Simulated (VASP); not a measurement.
# Pb, band structure: which settings are enough?

Pb, Fm-3m (no. 225), 1 atom in the cell. LDA; PAW potentials Pb_d (LDA set). VASP 6.6.1.

Wanted: band energies at the path's corners within 0.02 eV.

What the run is for: bands; Accuracy asked: standard; Route: KPOINTS_OPT.

Band energies at the path's corners: counted from the Fermi level of the mesh, whose own shifts they hold.

POSCAR:
```
Pb
1.0
    0.0000000000      2.4750200000      2.4750200000
    2.4750200000      0.0000000000      2.4750200000
    2.4750200000      2.4750200000      0.0000000000
Pb
1
Direct
    0.0000000000      0.0000000000      0.0000000000
```

The series start from Plane-wave cutoff (eV): 280; Smearing width (eV): 0.1; k-point mesh: 10 × 10 × 10; Electronic threshold (eV): 1e-6; Precision mode (PREC): Accurate; Bands in all (NBANDS): 21. Each series keeps the choices made before it, and each single choice may use up half of a tolerance.

## Plane-wave cutoff (eV)

| Plane-wave cutoff (eV) | Band energies at the path's corners, largest deviation (eV) | Time (s) |
|---|---|---|
| 190 | 0.016 | 15 |
| 240 | 0.004 | 24 |
| 280 | 0.004 | 26 |
| 310 | 0.003 | 31 |
| 380 | 0.000 | 45 |
| 480 (reference) | 0.000 | 72 |

## Smearing width (eV)

| Smearing width (eV) | Band energies at the path's corners, largest deviation (eV) | Time (s) |
|---|---|---|
| 0.4 | 0.057 | 20 |
| 0.3 | 0.053 | 21 |
| 0.2 | 0.033 | 22 |
| 0.15 | 0.018 | 20 |
| 0.1 | 0.007 | 24 |
| 0.05 (reference) | 0.000 | 20 |

These runs use the 10 × 10 × 10 mesh.

## k-point mesh

| k-point mesh | Band energies at the path's corners, largest deviation (eV) | Time (s) |
|---|---|---|
| 4 × 4 × 4 | 0.495 | 14 |
| 5 × 5 × 5 | 0.235 | 14 |
| 7 × 7 × 7 | 0.085 | 16 |
| 8 × 8 × 8 | 0.045 | 18 |
| 10 × 10 × 10 | 0.132 | 24 |
| 13 × 13 × 13 | 0.143 | 27 |
| 15 × 15 × 15 (reference) | 0.000 | 31 |

## Electronic threshold (eV)

| Electronic threshold (eV) | Band energies at the path's corners, largest deviation (eV) | Time (s) |
|---|---|---|
| 0.001 | 0.001 | 25 |
| 0.0001 | 0.000 | 29 |
| 1e-5 | 0.000 | 36 |
| 1e-6 | 0.000 | 31 |
| 1e-7 (reference) | 0.000 | 40 |

## Precision mode (PREC)

| Precision mode (PREC) | Band energies at the path's corners, largest deviation (eV) | Time (s) |
|---|---|---|
| SingleN | 0.001 | 17 |
| Normal | 0.000 | 15 |
| Accurate (reference) | 0.000 | 25 |

## Bands in all (NBANDS)

| Bands in all (NBANDS) | Band energies at the path's corners, largest deviation (eV) | Time (s) |
|---|---|---|
| 12 | 0.000 | 9.1 |
| 13 | 0.000 | 9.0 |
| 14 | 0.000 | 12 |
| 16 | 0.000 | 14 |
| 21 | 0.000 | 17 |
| 31 (reference) | 0.000 | 25 |

## Question

The rows run from the loosest to the tightest. For each series: choose the loosest value from which every tighter one stays within half of the tolerance.

## Answer

- Plane-wave cutoff (eV): 240
- Smearing width (eV): 0.1
- k-point mesh: 15 × 15 × 15, the tightest run, since the next looser one is off by more than half of the tolerance (convergence isn't shown beyond it)
- Electronic threshold (eV): 0.001
- Precision mode (PREC): SingleN
- Bands in all (NBANDS): 12

## All choices together

| Input | Band energies at the path's corners, largest deviation (eV) | Time (s) |
|---|---|---|
| the program's defaults (naive) | 0.211 | 7.4 |
| chosen settings | 0.017 | 9.1 |
| reference settings throughout | 0.000 | 176 |

The chosen settings stay within the tolerance of the reference run, but the reference itself isn't shown to be converged in: k-point mesh.

## The input

INCAR:
```
ALGO     = Normal         # electronic algorithm
EDIFF    = 0.001          # SCF threshold, eV
ENCUT    = 240            # plane-wave cutoff, eV
GGA      = CA             # functional
GGA_COMPAT= F            
ISMEAR   = 1              # smearing method
LASPH    = T              # aspherical terms in the spheres
LCHARG   = F              # write CHGCAR
LREAL    = F              # projectors in reciprocal space
LWAVE    = F              # write WAVECAR
NBANDS   = 12             # bands
NELM     = 120            # most SCF steps
PREC     = SingleN        # precision mode
SIGMA    = 0.1            # smearing width, eV
```

KPOINTS:
```
Automatic mesh
0
Gamma
  15 15 15
  0 0 0
```

KPOINTS_OPT:
```
path GXWKGLUWLK,UX
12
line-mode
reciprocal
 0.0000000000  0.0000000000  0.0000000000  G
 0.5000000000  0.0000000000  0.5000000000  X

 0.5000000000  0.0000000000  0.5000000000  X
 0.5000000000  0.2500000000  0.7500000000  W

 0.5000000000  0.2500000000  0.7500000000  W
 0.3750000000  0.3750000000  0.7500000000  K

 0.3750000000  0.3750000000  0.7500000000  K
 0.0000000000  0.0000000000  0.0000000000  G

 0.0000000000  0.0000000000  0.0000000000  G
 0.5000000000  0.5000000000  0.5000000000  L

 0.5000000000  0.5000000000  0.5000000000  L
 0.6250000000  0.2500000000  0.6250000000  U

 0.6250000000  0.2500000000  0.6250000000  U
 0.5000000000  0.2500000000  0.7500000000  W

 0.5000000000  0.2500000000  0.7500000000  W
 0.5000000000  0.5000000000  0.5000000000  L

 0.5000000000  0.5000000000  0.5000000000  L
 0.3750000000  0.3750000000  0.7500000000  K

 0.6250000000  0.2500000000  0.6250000000  U
 0.5000000000  0.0000000000  0.5000000000  X
```

Commands:
```
cat potpaw_LDA.64/Pb_d/POTCAR > POTCAR
mpirun -np 1 vasp_std > vasp.out
```

Limits: Spin-orbit coupling is off, though it shifts bands of the heavy elements by a tenth of an eV or more.

The chosen input took VASP 6.6.1 9.1 s on 1 core (AMD EPYC 9R45 (Zen 5)), a shared host.

## An input that fails: fixed density asked without a density file (and a path of k points in place of the mesh)

VASP's message: ERROR: charge density could not be read from file CHGCAR for ICHARG>10.

Changes against the starting input:
```
- NELM = 120
+ NELM = 57
+ ICHARG = 11
```
